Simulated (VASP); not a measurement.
# La2Te3 (P-4m2) in VASP: notebook, part 2 of 3

VASP 6.6.1. The steps go on from the part before.

**3. Single point, PBE**

INCAR

```
ALGO = Normal
EDIFF = 1E-6
ENCUT = 500
GGA = PE
GGA_COMPAT = F
ISIF = 2
ISMEAR = 0
LASPH = T
LCHARG = T
LELF = T
LMAXMIX = 6
LREAL = F
LVHAR = T
LWAVE = F
NBANDS = 28
NELM = 200
PREC = Accurate
SIGMA = 0.01
```

KPOINTS

```
k-points
0
Gamma
  8 8 4
```

POSCAR

```
La2Te3
1.0
    4.4706613258      0.0000000000      0.0000000000
    0.0000000000      4.4706613258      0.0000000000
    0.0000000000      0.0000000000      9.0532023694
La Te
2 3
Direct
    0.5000000000      0.0000000000      0.2631060138
    0.0000000000      0.5000000000      0.7368939862
    0.0000000000      0.5000000000      0.3651393679
    0.5000000000      0.0000000000      0.6348606321
    0.5000000000      0.5000000000      0.0000000000
```

Potentials or basis: VASP PAW PBE potentials, release 64 (La, Te).

Launch:

```
> cat potpaw_PBE.64/La/POTCAR potpaw_PBE.64/Te/POTCAR > POTCAR
> mpirun -np 1 vasp_std > vasp.out
```

OUTCAR:

```text
EDIFF = 1E-6
   ENCUT = 500
   GGA = PE
   ISIF = 2
   ISMEAR = 0
   LASPH = T
   LREAL = F
   NELM = 200
   PREC = Accurate

 ion  position               nearest neighbor table
   1  0.500  0.000  0.263-   5 3.27   5 3.27   3 3.29   3 3.29   3 3.29   3 3.29   4 3.37
   2  0.000  0.500  0.737-   5 3.27   5 3.27   4 3.29   4 3.29   4 3.29   4 3.29   3 3.37
   3  0.000  0.500  0.365-   1 3.29   1 3.29   1 3.29   1 3.29   2 3.37
   4  0.500  0.000  0.635-   2 3.29   2 3.29   2 3.29   2 3.29   1 3.37
   5  0.500  0.500  0.000-   1 3.27   2 3.27   1 3.27   2 3.27

  LATTYP: Found a simple tetragonal cell.
 ALAT       =     4.4706613258
 C/A-ratio  =     2.0250253172

  Lattice vectors:

 A1 = (   4.4706613258,   0.0000000000,   0.0000000000)
 A2 = (   0.0000000000,   4.4706613258,   0.0000000000)
 A3 = (   0.0000000000,   0.0000000000,   9.0532023694)

Analysis of symmetry for initial positions (statically):
=====================================================================
 Subroutine PRICEL returns:
 Original cell was already a primitive cell.

 Routine SETGRP: Setting up the symmetry group for a
 simple tetragonal supercell.

 Subroutine GETGRP returns: Found  8 space group operations
 (whereof  8 operations were pure point group operations)
 out of a pool of 16 trial point group operations.

The static configuration has the point symmetry D_2d.

Analysis of symmetry for dynamics (positions and initial velocities):
=====================================================================
 Subroutine PRICEL returns:
 Original cell was already a primitive cell.

 Routine SETGRP: Setting up the symmetry group for a
 simple tetragonal supercell.

 Subroutine GETGRP returns: Found  8 space group operations
 (whereof  8 operations were pure point group operations)
 out of a pool of 16 trial point group operations.

The dynamic configuration has the point symmetry D_2d.

 Subroutine INISYM returns: Found  8 space group operations
 (whereof  8 operations are pure point group operations),
 and found     1 'primitive' translations

----------------------------------------------------------------------------------------

                                     Primitive cell

  volume of cell :     180.9447

  direct lattice vectors                    reciprocal lattice vectors
     4.470661326  0.000000000  0.000000000     0.223680554  0.000000000  0.000000000
     0.000000000  4.470661326  0.000000000     0.000000000  0.223680554  0.000000000
     0.000000000  0.000000000  9.053202369     0.000000000  0.000000000  0.110458152

  length of vectors
     4.470661326  4.470661326  9.053202369     0.223680554  0.223680554  0.110458152

  position of ions in fractional coordinates (direct lattice)
     0.500000000  0.000000000  0.263106014
     0.000000000  0.500000000  0.736893986
     0.000000000  0.500000000  0.365139368
     0.500000000  0.000000000  0.634860632
     0.500000000  0.500000000  0.000000000

  ion indices of the primitive-cell ions
   primitive index   ion index
                 1           1
                 2           2
                 3           3
                 4           4
                 5           5

----------------------------------------------------------------------------------------

 KPOINTS: k-points

Automatic generation of k-mesh.
 Grid dimensions read from file:
 generate k-points for:    8    8    4

 Generating k-lattice:

  Cartesian coordinates                     Fractional coordinates (reciprocal lattice)
     0.027960069  0.000000000  0.000000000     0.125000000  0.000000000  0.000000000
     0.000000000  0.027960069  0.000000000     0.000000000  0.125000000  0.000000000
     0.000000000  0.000000000  0.027614538     0.000000000  0.000000000  0.250000000

  Length of vectors
     0.027960069  0.027960069  0.027614538

  Shift w.r.t. Gamma in fractional coordinates (k-lattice)
     0.000000000  0.000000000  0.000000000

 Subroutine IBZKPT returns following result:
 ===========================================

 Found     45 irreducible k-points:

 Following reciprocal coordinates:
            Coordinates               Weight
  0.000000  0.000000  0.000000      1.000000
  0.125000  0.000000  0.000000      4.000000
  0.250000  0.000000  0.000000      4.000000
  0.375000  0.000000  0.000000      4.000000
  0.500000  0.000000  0.000000      2.000000
  0.125000  0.125000  0.000000      4.000000
[... 16 lines left out ...]
  0.375000  0.125000  0.250000     16.000000
  0.500000  0.125000  0.250000      8.000000
 [... further k-points ...]
   k-points           NKPTS =     45   k-points in BZ     NKDIM =     45   number of bands    NBANDS=     28
   number of dos      NEDOS =    301   number of ions     NIONS =      5
   total plane-waves  NPLWV =  90720
   dimension x,y,z NGX =    36 NGY =   36 NGZ =   70
   dimension x,y,z NGXF=    72 NGYF=   72 NGZF=  140
   ions per type =               2   3
   NGX,Y,Z   is equivalent  to a cutoff of  13.39, 13.39, 12.85 a.u.
   NGXF,Y,Z  is equivalent  to a cutoff of  26.77, 26.77, 25.71 a.u.
 SYSTEM =  unknown system
   PREC   = accura    normal or accurate (medium, high low for compatibility)
   ISTART =      0    job   : 0-new  1-cont  2-samecut
   ICHARG =      2    charge: 1-file 2-atom 10-const
   ISPIN  =      1    spin polarized calculation?
   LNONCOLLINEAR =      F non collinear calculations
   LSORBIT =      F    spin-orbit coupling
   LASPH  =      T    aspherical Exc in radial PAW
   ENCUT  =  500.0 eV  36.75 Ry    6.06 a.u.   8.15  8.15 16.51*2*pi/ulx,y,z
   NELM   =    200;   NELMIN=  2; NELMDL= -5     # of ELM steps
   EDIFF  = 0.1E-05   stopping-criterion for ELM
   LREAL  =      F    real-space projection
   EDIFFG = 0.1E-04   stopping-criterion for IOM
   NSW    =      0    number of steps for IOM
   IBRION =     -1    ionic relax: 0-MD 1-quasi-New 2-CG
   NFREE  =      0    steps in history (QN), initial steepest desc. (CG)
   ISIF   =      2    stress and relaxation
   ISYM   =      2    0-nonsym 1-usesym 2-fastsym
   POTIM  = 0.5000    time-step for ionic-motion
   TEBEG  =    0.0;   TEEND  =   0.0 temperature during run
   PSTRESS=    0.0 pullay stress
   NELECT =      40.0000    total number of electrons
   NUPDOWN=      -1.0000    fix difference up-down
   EMIN   =  10.00;   EMAX   =-10.00  energy-range for DOS
   EFERMI =   0.00;   METHOD = LEGACY
   ISMEAR =     0;   SIGMA  =   0.01  broadening in eV -4-tet -1-fermi 0-gaus
   EFERMI_NEDOS =   21; number of points for ismear=-14 and -15
   IALGO  =     38    algorithm
   IMIX   =      4    mixing-type and parameters
     AMIX     =   0.40;   BMIX     =  1.00
     AMIX_MAG =   1.60;   BMIX_MAG =  1.00
  volume/ion in A,a.u.               =      36.19       244.21
  Fermi-wavevector in a.u.,A,eV,Ry     =   0.989873  1.870589 13.331655  0.979849
  Thomas-Fermi vector in A             =   2.121503
   LORBIT       =      0    0 simple, 1 ext, 2 COOP (PROOUT), +10 PAW based schemes
   GGA     = PE    functional components
   LHFCALC =     F    Hartree Fock is set to
   AEXX    =    0.0000 exact exchange contribution
   IVDW    =     0    specifies the selected vdW correction
   LEPSILON=     F    determine dielectric tensor
   LRPA    =     F    only Hartree local field effects (RPA)
 non-spin polarized calculation
 Gauss-broadening in eV      SIGMA  =   0.01
  energy-cutoff  :      500.00
  volume of cell :      180.94
 maximum number of plane-waves:      4616
 NGX is ok and might be reduce to    36
   NGX = 17   NGY = 17   NGZ = 33

 number of electron      39.9999998 magnetization

 Free energy of the ion-electron system (eV)
  ---------------------------------------------------
  ext. energy  EPLUGINS =         0.00000000
  ---------------------------------------------------
  free energy    TOTEN  =       -27.07849978 eV

  energy without entropy =      -27.07849978  energy(sigma->0) =      -27.07849978

 E-fermi :   5.8445     XC(G=0):  -9.0044

 val. band max:        5.7666130566   @ k =   0.1250   0.1250   0.0000
 cond. band min:       5.9248217198   @ k =   0.0000   0.0000   0.0000
 fundamental gap:      0.1582086632
 Fermi energy:         5.8444668835

 k-point     1 :       0.0000    0.0000    0.0000
  band No.  band energies     occupation
      1     -26.7825      2.00000
      2     -26.7796      2.00000
      3     -10.5879      2.00000
      4     -10.4845      2.00000
      5     -10.4845      2.00000
      6     -10.4504      2.00000
[... 20 lines left out ...]
     27       7.9621      0.00000
[... 691 lines left out ...]
      6     -10.4792      2.00000
[... 20 lines left out ...]
     27       8.0012      0.00000
     28       8.0716      0.00000

 [... further k-points ...]
[... 5 lines left out ...]
  --------------------------------------------------------------------------------------
  -------------------------------------------------------------------------------------
  Total       -0.0629895     -0.0629895     -0.0474030      0.0000000      0.0000000      0.0000000
  in kB       -0.5577417     -0.5577417     -0.4197307      0.0000000      0.0000000      0.0000000
  external PRESSURE =      -0.5117380 kB  Pullay stress =       0.0000000 kB

 VOLUME and BASIS-vectors are now :
 -----------------------------------------------------------------------------
  energy-cutoff  :      500.00
  volume of cell :      180.94
      direct lattice vectors                 reciprocal lattice vectors
     4.470661326  0.000000000  0.000000000     0.223680554  0.000000000  0.000000000
     0.000000000  4.470661326  0.000000000     0.000000000  0.223680554  0.000000000
     0.000000000  0.000000000  9.053202369     0.000000000  0.000000000  0.110458152

 POSITION                                       TOTAL-FORCE (eV/Angst)
 -----------------------------------------------------------------------------------
      2.23533      0.00000      2.38195         0.000000     -0.000000     -0.001721
      0.00000      2.23533      6.67125        -0.000000     -0.000000      0.001721
      0.00000      2.23533      3.30568         0.000000     -0.000000      0.002197
      2.23533      0.00000      5.74752        -0.000000     -0.000000     -0.002197
      2.23533      2.23533      0.00000         0.000000      0.000000      0.000000
 -----------------------------------------------------------------------------------
    total drift:                               -0.000000      0.000000     -0.000000

  FREE ENERGIE OF THE ION-ELECTRON SYSTEM (eV)
  ---------------------------------------------------
  free  energy   TOTEN  =       -27.0784997808 eV

  energy  without entropy=      -27.0784997808  energy(sigma->0) =      -27.07849978
```

Wall time 6.2 min (1 thread of Intel Xeon 8259CL, shared host); peak memory 0.43 GiB.

Results:

```yaml
Free_energy: -27.0785 eV
Pressure: -0.1 GPa
Band_gap_on_the_k_mesh: 0.16 eV, indirect (least direct gap 0.38 eV)
```

Forces on the atoms (eV/Å):
```
La   0.000  0.000 -0.002
La   0.000  0.000  0.002
Te   0.000  0.000  0.002
Te   0.000  0.000 -0.002
Te   0.000  0.000  0.000
```

Levels at points of the mesh, in eV from the valence-band top:
| k point | band 16 | band 17 | band 18 | band 19 | band 20 | band 21 | band 22 | band 23 | band 24 | band 25 |
| --- | --- | --- | --- | --- | --- | --- | --- | --- | --- | --- |
| (0.00, 0.00, 0.00) | -0.87 | -0.87 | -0.24 | -0.24 | -0.22 | 0.16 | 1.66 | 1.96 | 2.15 | 2.16 |
| (0.50, 0.00, 0.00) | -1.82 | -1.38 | -1.18 | -0.84 | -0.56 | 1.98 | 2.03 | 2.06 | 2.15 | 2.20 |
| (0.50, 0.50, 0.00) | -1.76 | -1.39 | -1.39 | -1.17 | -1.07 | 1.43 | 2.05 | 2.07 | 2.17 | 2.22 |
| (0.00, 0.00, 0.50) | -0.94 | -0.73 | -0.73 | -0.35 | -0.35 | 0.51 | 0.83 | 2.09 | 2.10 | 2.14 |
| (0.50, 0.00, 0.50) | -1.94 | -1.83 | -0.74 | -0.46 | -0.39 | 1.99 | 2.02 | 2.04 | 2.13 | 2.18 |
| (0.50, 0.50, 0.50) | -1.73 | -1.16 | -1.12 | -0.53 | -0.53 | 1.44 | 2.00 | 2.11 | 2.19 | 2.19 |

Caveat: spin-orbit coupling is left out, which moves the levels of the heavy elements. A k mesh can miss the band edges.

(Continued in part 3 of 3.)
